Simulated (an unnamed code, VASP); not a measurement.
# Cross-check of SiC (Moissanite 3C) between VASP and the unnamed code, part 2 of 2

One calculation is typed for both programs; each brings its own data sets. How far apart do they land? The cell is taken from a series of runs on this material, whose earlier steps may have relaxed, scaled, displaced or heated it; both programs get it as it stands.

VASP 6.6.1 and the unnamed code.

So far: Set-up; VASP: zone-centre phonons, PBEsol.

## Step 3: unnamed code: zone-centre phonons, PBEsol

Level of this step: the unnamed code beside VASP: Kohn-Sham DFT, plane waves, PBEsol (unnamed code).

Unnamed-code runs on norm-conserving files, of PseudoDojo where its log says so.

The same cell, functional and mesh now go to the unnamed code.

The input, input.yaml:

```yaml
crystal:
  lattice:
    - [0.0, 2.1787476496, 2.1787476496]
    - [2.1787476496, 0.0, 2.1787476496]
    - [2.1787476496, 2.1787476496, 0.0]
  atoms:
    - { symbol: Si, position: [0.0, 0.0, 0.0] }
    - { symbol: C, position: [0.25, 0.25, 0.25] }
kpoints:
  mp_grid: { grid: [10, 10, 10] }
hamiltonian:
  xc: pbesol
  pseudopotentials: { kind: nc, accuracy: standard }
scf:
  occupations: { method: fixed }
output:
  eigenvalues: true
basis:
  ecutwfc: 1006.821
phonons:
  method: dfpt
  dielectric: true
  rigid_motions: translations
  qmesh: [2, 2, 2]
  temperatures: { t_max: 1000, t_step: 50 }
  qpath:
    path:
      - [[0.0, 0.0, 0.0], [-0.5, -0.5, 0.0], [-0.375, -0.375, 0.25]]
      - [[-0.375, 0.0, 0.375], [0.0, 0.0, 0.0], [0.0, 0.0, 0.5], [-0.5, -0.25, 0.25], [-0.5, -0.5, 0.0]]
    npoints: 10
```

The run is started by

```
dft run input.yaml --threads 8 --pin off --max-ram 16384MiB --backend cpu --events-out ev --progress --plain --runs-dir out
```

Numbers of over 12 decimals in the logs are rounded to 6 here.

What it wrote:

```text
Warning: basis.ecutwfc = 1006.821 eV is below the records' recommended 1115.666836 eV, and the density's cutoff is lower with it unless basis.ecutrho_ratio is high enough to keep the records' density cutoff: compare with a run at a higher cutoff
Warning: phonons: the dynamical matrix that this run interpolates holds no multipole term above the dipole-dipole one, and a site of this crystal is no centre of inversion, so its interpolated transverse optical and acoustic branches and sound speeds can stay off near Gamma, and the density of states and the thermodynamics with them. What a run solves at a wave vector of phonons.qpoints, Gamma apart, where the deck admits one, is free of this, and under fd what a larger phonons.supercell samples
Engine: dft, aarch64-unknown-linux-gnu
Pseudopotentials: kind: nc
Pseudopotential: Si, nc, valence charge 4, recommended cutoff 489.804952 eV (normal), Si.nc.paw (PseudoDojo's, or run here from an input of PseudoDojo's; its table is named by hamiltonian.pseudopotentials.accuracy)
Pseudopotential: C, nc, valence charge 4, recommended cutoff 1115.666836 eV (normal), C.nc.paw (PseudoDojo's, or run here from an input of PseudoDojo's; its table is named by hamiltonian.pseudopotentials.accuracy)
Functional definition: PBEsol
  exchange = pbesol_x
  correlation = pbesol_c
Crystal: 2 atoms, lattice volume = 20.685 Å³
Basis set: ecut = 1006.821 eV, 1459 PW (Γ), exchange–correlation on 64×64×64 points (8 copies of the dense FFT grid, shifted against one another)
Bands: 8, of which v1, the nominal top of the filled ones, is band 4 counted from 1 (3 counted from 0)
Symmetry: 24 space group operations
k-points: 171 of 1000 (irreducible under 4 space group operations, time reversal used)
Non-local potential: Si, projectors of the file, l = 0: 2, l = 1: 2, l = 2: 2
Non-local potential: C, projectors of the file, l = 0: 2, l = 1: 2
Initial density: superposition of atomic densities (chi_scale 0.1, normalization cell, long waves kept (reshape's long-wave potential 0.00 eV rms))
Initial wavefunctions: pseudopotential atomic-orbital guess
Functional: x = pbesol(κ = 0.804, μ = 0.123457), c = pbesol(β = 0.046)
SCF iter   1: F=—  HF=-280.615003 eV  |F-HF|=—  |Δ(HF+E_count)|=         —  Δρ=1.38e-1  dr2=4.77e0  ethr=3.10e-3  ⟨swp⟩=4.7  Hψ=9763  notcnv=0  defer=320
preconditioner: auto → none  [insulator: Δε(μ)=3.220 eV  Ē_g=14.716 eV  n_scr=0 (ndim 8)  ℏωp=23.1 eV  f_vac=0.000  ε∞_Penn≈3.5]
SCF iter   2: F=—  HF=-279.164472 eV  |F-HF|=—  |Δ(HF+E_count)|=    1.45e0  Δρ=4.77e-2  dr2=2.97e-1  ethr=3.10e-3  ⟨swp⟩=3.1  Hψ=4455  notcnv=0  defer=324
SCF iter   3: F=—  HF=-279.085586 eV  |F-HF|=—  |Δ(HF+E_count)|=   7.89e-2  Δρ=1.86e-2  dr2=3.63e-2  ethr=3.10e-3  ⟨swp⟩=2.8  Hψ=2591  notcnv=0  defer=325
SCF iter   4: F=—  HF=-279.079074 eV  |F-HF|=—  |Δ(HF+E_count)|=   6.51e-3  Δρ=1.14e-3  dr2=1.46e-4  ethr=4.53e-4  ⟨swp⟩=1.7  Hψ=1540  notcnv=0  defer=325
SCF iter   5: F=—  HF=-279.079135 eV  |F-HF|=—  |Δ(HF+E_count)|=   6.10e-5  Δρ=1.87e-4  dr2=2.66e-6  ethr=1.82e-6  ⟨swp⟩=2.4  Hψ=2235  notcnv=0  defer=330
SCF iter   6: F=—  HF=-279.079137 eV  |F-HF|=—  |Δ(HF+E_count)|=   1.49e-6  Δρ=2.95e-5  dr2=1.01e-7  ethr=3.33e-8  ⟨swp⟩=2.2  Hψ=2038  notcnv=0  defer=3
SCF iter   7: F=—  HF=-279.079136 eV  |F-HF|=—  |Δ(HF+E_count)|=   4.23e-7  Δρ=2.96e-6  dr2=1.03e-9  ethr=1.27e-9  ⟨swp⟩=1.5  Hψ=1584  notcnv=0
SCF iter   8: F=-279.079136 eV  HF=-279.079136 eV  |F-HF|=2.22e-12  |Δ(HF+E_count)|=  6.42e-12  Δρ=3.25e-7  dr2=8.56e-12  ethr=1.25e-12  ⟨swp⟩=8.1  Hψ=8669  notcnv=0
SCF 1 converged in 8 iterations: F = -279.079136 eV  dr2 = 8.56e-12
NSCF: frozen V_eff on 2 k-points
DFPT response loops at Γ: preconditioner auto → none (the input reference at scf.mixing.eps_inf says where Resta's filter doesn't serve); β = 0.50; Broyden in place of MSR1
── the response to a field inside a basis, on 10×10×10 k-points: an SCF that follows is theirs, and a resumed run solves both again ──
Bands: 5, of which v1, the nominal top of the filled ones, is band 4 counted from 1 (3 counted from 0)
k-points: 110 of 1000 (irreducible under 6 space group operations, time reversal used)
Initial density: handed on by an earlier stage of this run
Initial wavefunctions: pseudopotential atomic-orbital guess (no wavefunctions were taken with the density)
Eigensolver: Dense (110 Hₖ)
SCF iter   1: F=—  HF=-279.080138 eV  |F-HF|=—  |Δ(HF+E_count)|=         —  Δρ=3.05e-4  dr2=1.43e-6  ethr=1.00e-1
preconditioner: auto → none  [insulator: Δε(μ)=1.469 eV  Ē_g=10.628 eV  n_scr=0 (ndim 8)  ℏωp=23.1 eV  f_vac=0.000  ε∞_Penn≈5.7]
SCF iter   2: F=—  HF=-279.080141 eV  |F-HF|=—  |Δ(HF+E_count)|=   3.09e-6  Δρ=1.56e-4  dr2=3.56e-7  ethr=1.78e-8
SCF iter   3: F=-279.080142 eV  HF=-279.080142 eV  |F-HF|=3.63e-8  |Δ(HF+E_count)|=   1.11e-6  Δρ=2.61e-5  dr2=7.40e-8  ethr=4.44e-9
SCF 1 converged in 3 iterations: F = -279.080142 eV  dr2 = 7.40e-8
DFPT response loops at Γ: mixed as the last ones told, above
NSCF: frozen V_eff on 47 k-points
NSCF: frozen V_eff on 564 k-points
DFPT response loops at q = (0, 0, -0.5) (fractional): preconditioner auto → Resta (q_TF=auto, 2.329 Å⁻¹)  ε∞=7.0 (no band partly filled); β = 1.00, the filter's whole step (`scf.mixing.beta` (0.50) is not read by the response loops at its default; to damp them type it under 1.00, their step now; it binds the ground state too); Broyden in place of MSR1
NSCF: frozen V_eff on 342 k-points
DFPT response loops at q = (0, -0.5, -0.5) (fractional): mixed as the last ones told, above
SCF converged after 8 iterations
Free energy (F): -279.079136 eV
Harris-Foulkes:  -279.079136 eV  (|F-HF|=2.22e-12)
Internal energy: -279.079136 eV  (E = F + TS)
E sigma→0 (E₀):  -279.079136 eV
Fermi energy:    9.443797 eV
--- Per-component energies (eV) ---
  E_band       = 28.190230
  E_kinetic    = 159.696280
  E_local      = -91.168022  (includes V_loc(G=0)·N_el)
  E_nonlocal   = 8.167831
  E_hartree    = 31.179905
  E_xc         = -102.138364
  E_vxc        = -110.865651  (∫ρ·V_xc dr)
  E_ewald      = -284.816765
  E_smearing   = -0.000000  (= −TS)
  E_closure    = -0.000000  (closes the sum)
  Σ components = -279.079136   (vs F -279.079136, Δ=0.00e0)
--- Band table (eV; the first three rows and the last of 171) ---
  k-point 0: bands = ["-5.9938", "9.4438", "9.4438", "9.4438", "15.6211", "16.6823", "16.6823", "16.6823"]
  k-point 1: bands = ["-5.7977", "8.4258", "9.3084", "9.3084", "15.8751", "16.9261", "16.9261", "16.9619"]
  k-point 2: bands = ["-5.2178", "6.2914", "8.9983", "8.9983", "15.5770", "17.2834", "17.2834", "18.1586"]
  k-point 170: bands = ["-0.9515", "2.3121", "4.2143", "5.5373", "14.5073", "17.8454", "19.2480", "20.0903"]
--- Phonons (Γ-DFPT): 2 representative perturbations + reference, on 171 of 1000 k-points (Σ response iterations 6) ---
  k mesh reduced under 4 symmetry operations, with k and −k counted as one. Each operation leaves every solved perturbation unchanged. A smaller set is not considered because the run solves the response to a homogeneous field
  ASR residual: 1.933e-5 → 0.000e0 eV/Å²; symmetrization residual: 1.567e-7 eV/Å²
  ASR residual per site (eV/Å²): 1.93e-5 1.66e-5
  Γ frequencies (cm⁻¹): 0.00 0.00 0.00 788.66 788.66 788.66
  ε∞ (high-frequency dielectric tensor):
        7.016439     0.000000     0.000000
        0.000000     7.016439     0.000000
        0.000000     0.000000     7.016439
  ε⁰ (static dielectric tensor: ions relaxed, cell fixed):
       10.339425     0.000000     0.000000
        0.000000    10.339425     0.000000
        0.000000     0.000000    10.339425
  ε⁰ − ε∞ (ionic part):
        3.322986     0.000000     0.000000
        0.000000     3.322986     0.000000
        0.000000     0.000000     3.322986
  softest optical mode at Γ: 788.66 cm⁻¹; the repairs (sum rule, projections) moved no ω² at Γ by more than (0.63 cm⁻¹)²
  Born effective charges Z* (e; rows j = field, columns β = displacement):
    site 0:
         2.70362    0.00000    0.00000
         0.00000    2.70362    0.00000
         0.00000    0.00000    2.70362
    site 1:
        -2.70362   -0.00000   -0.00000
        -0.00000   -2.70362   -0.00000
        -0.00000   -0.00000   -2.70362
  Z* charge neutrality: 4.345e-4 e pre-enforcement
  solved inside a basis spanned on kpoints, on 10×10×10 k-points, its susceptibility summed on 14×14×14: ε∞ is read to err by 2.0e-2, Z* by 9.0e-3 e (field_mesh: kpoints solves on kpoints); Z* is corrected for what the basis lacks
  optical modes at Γ without the LO–TO term, one row a degenerate level:
      ω (cm⁻¹)  modes    IR ((D/Å)²/amu)
        788.66      3            60.1344
  optical modes at Γ + LO–TO along q̂ = [1.0000, 0.0000, 0.0000]:
      ω (cm⁻¹)  modes    IR ((D/Å)²/amu)
        788.66      2            40.0896
        957.37      1            20.0448
  optical modes at Γ + LO–TO along q̂ = [0.0000, 1.0000, 0.0000]:
      ω (cm⁻¹)  modes    IR ((D/Å)²/amu)
        788.66      2            40.0896
        957.37      1            20.0448
  optical modes at Γ + LO–TO along q̂ = [0.0000, 0.0000, 1.0000]:
      ω (cm⁻¹)  modes    IR ((D/Å)²/amu)
        788.66      2            40.0896
        957.37      1            20.0448
--- Phonons (arbitrary-q DFPT): 3 irreducible q on the 2×2×2 mesh ---
  q = [0.0000, 0.0000, 0.0000] (star 1, of the zone-centre solve; hermiticity 1.63e-8, symmetrization 7.38e-16): 0.00 0.00 0.00 788.66 788.66 788.66
  q = [0.0000, 0.0000, -0.5000] (star 4, 2 solved perturbations on 282 of 1000 k-point pairs; hermiticity 3.75e-7, symmetrization 1.88e-7): 255.19 255.19 606.74 763.54 763.54 825.85
  q = [0.0000, -0.5000, -0.5000] (star 3, 4 solved perturbations in 546 linear systems a pass and spin channel, the states on 171 of 1000 k-point pairs; hermiticity 3.63e-8, symmetrization 4.19e-10): 358.13 358.13 626.85 758.79 758.79 814.77
  sum rule: each row above includes the acoustic sum rule's correction from the zone centre's row sums; it moved no ω² by more than (0.61 cm⁻¹)²
  mesh force constants: q→R imaginary residual 9.68e-18; ASR residual 1.933e-5 → 0.000e0 eV/Å²; symmetrization residual 7.105e-15 eV/Å²
  interpolated dispersion: 63 rows × 6 modes
  density of states and harmonic sums: on the 24×24×24 q-mesh, interpolated from the force constants of a 2×2×2 supercell (with the dipole–dipole term)
  largest difference from the sums on the solved wave vectors: F 3.17e-2 eV, S 6.45e-5 and C_V 3.18e-5 eV/K
  zero-point energy: 0.217768 eV/cell   skipped modes (ω ≤ 0): 3   left out of the sums: 3.62e-5 of the cell's modes: C_V's classical limit lies that fraction below 3 k_B per atom; for a crystal, a wire or a layer, F and S can be off by more, and a phonons.interpolated_qmesh denser along its periods is the remedy for the sampling
```

It took 23 s on 8 threads of Arm Neoverse N1, shared host; peak memory 0.73 GiB.

## Step 4: Side by side

Known differences besides the potentials themselves: fixed occupations in the unnamed code, narrow Gaussian smearing in VASP; VASP's run holds the zone centre alone; VASP's response is taken on the typed mesh, the unnamed code refines its own for the field response alone; the cutoff is 1006.82 eV in the unnamed code and 600 eV in VASP; the unnamed code's log warns that its cutoff lies below the recommended one. Total energies have different zeros and are not compared.

Both answers:

```tsv
quantity	unnamed code	VASP	difference
ε∞ xx	7.02	7.11	-1.29 %
ε∞ yy	7.02	7.11	-1.29 %
ε∞ zz	7.02	7.11	-1.29 %
Born charge of Si1 (mean of the diagonal) (e)	2.70	2.70	0.00
Born charge of C2 (mean of the diagonal) (e)	-2.70	-2.70	0.00
optical mode 1 to 3 (cm⁻¹)	788.7	787.4	+0.16 %
```

Modes are paired by rising frequency, not by their patterns, so a pair may set unlike modes beside each other; they are those without the splitting of longitudinal modes.

## Step 5: What came out

```json
{"r.m.s. difference of the optical zone-centre modes, each program's sorted by frequency (zone-centre phonons, PBEsol)": "1.3 cm⁻¹", "difference in ε∞ xx (zone-centre phonons, PBEsol)": "-1.3 %"}
```

The r.m.s. difference of the optical zone-centre modes, each program's sorted by frequency is 1.3 cm⁻¹ (zone-centre phonons, PBEsol). Among the rows given in per cent, the largest difference of the zone-centre phonons, PBEsol pair is in ε∞ xx, -1.3 %. 1 further pair of this series is not shown here. How closely two codes agree says nothing of how well the functional describes the real material.

[Lines on the potential files, build, host, timing and source positions are cut from VASP's logs without a mark.]

[Logs are printed without paths, hosts, clocks, repeated set-up lines and the standing remarks that a program may print on its own settings, such as how far it seeks lower states.]

[Hosts, paths, dates, database ids (printed as entryN), source tags and the programs' standing remarks are cut or masked in the printed files.]

[VASP runs that did not converge can be left out without a line of their own.]
